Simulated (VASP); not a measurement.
# YB6: pressure against volume scale, fitted and tested on a withheld row

The database entry behind the starting cell differs from later determinations by our own check (about 0.3 % long, ideal inner coordinate), so it need not match the best structure at ambient conditions.

System: YB6, 1 Y and 6 B in the cell, space group Pm-3m. From the study “YB6 with LDA: from relaxation to properties”.

Method: LDA; plane waves and PAW (Y_sv, B) (VASP 6.6.1). Settings shared by all rows: PAW datasets (Y_sv, B), PAW release LDA 64, 6×6×6 k-mesh, ENCUT 420 eV, ISMEAR 0, SIGMA 0.05 eV. Spin-orbit coupling is left out; it would split some degenerate bands. With an odd electron count and no spin the cell is a metal by construction. Modes at Γ alone can't show that the crystal is stable at other wave vectors. No search among competing phases was made, and a listed structure need not be the one stable at ambient conditions. All values are for a static lattice at zero temperature.

Results; the value marked ? is withheld:

```tsv
volume scale	pressure (GPa)
0.94	13.04
0.96	8.29
0.98	3.97
1	0.00
1.02	?
1.04	-6.89
1.06	-9.89
```

Q: Fit the rows given and predict the pressure at volume scale = 1.02.

**Law.** The bulk modulus is B = −dP/d ln V, and it changes with volume, so the pressure is fitted as a parabola in u = ln(V/1). In symbols, P = c0 + c1 u + c2 u², with pressure in GPa.

**Fit.** Least squares on 6 rows gives c0 = 0.0012227, c1 = -189.466 and c2 = 341.27.

```tsv
volume scale	u	computed	fit	computed − fit
0.94	-0.061875	13.04	13.031	0.009
0.96	-0.040822	8.29	8.304	-0.014
0.98	-0.020203	3.97	3.968	0.002
1	0	0.00	0.001	-0.001
1.04	0.039221	-6.89	-6.905	0.015
1.06	0.058269	-9.89	-9.880	-0.010
```

At V = 1, where u = 0, the slope gives B = −dP/d ln V = 189 GPa. The fit crosses zero pressure at u = 6.5e-6, V = 1.

**Prediction.** At volume scale = 1.02, u = 0.019803, so the law predicts -3.617 GPa. The computed value is -3.59 GPa, 0.027 above the prediction (0.7 % of it). The row lies between fitted rows, so this is an interpolation. The miss is 2.7 times the rms residual of the fit, 0.010.

Wall times in the study that this comes from, which may hold more runs than are used here (VASP, SCF, LDA, YB6, 7 atoms, k-mesh 6×6×6, cutoff 420 eV): 7 runs, 4.6 to 6.2 s each, on 4 MPI ranks of Intel Xeon 6975P-C (Granite Rapids), shared host.

[Lines on the potential files, build, host, timing and source positions are cut from VASP's logs without a mark.]

[Logs are printed without paths, hosts, clocks, repeated set-up lines and the standing remarks that a program may print on its own settings, such as how far it seeks lower states.]

[Hosts, paths, dates, database ids (printed as entryN), source tags and the programs' standing remarks are cut or masked in the printed files.]

[A measured line is paired with the nearest computed mode of its activity, which favours agreement.]

[In band tables of VASP the shares of atoms and orbitals are scaled to a sum of 1 inside the atoms' spheres.]
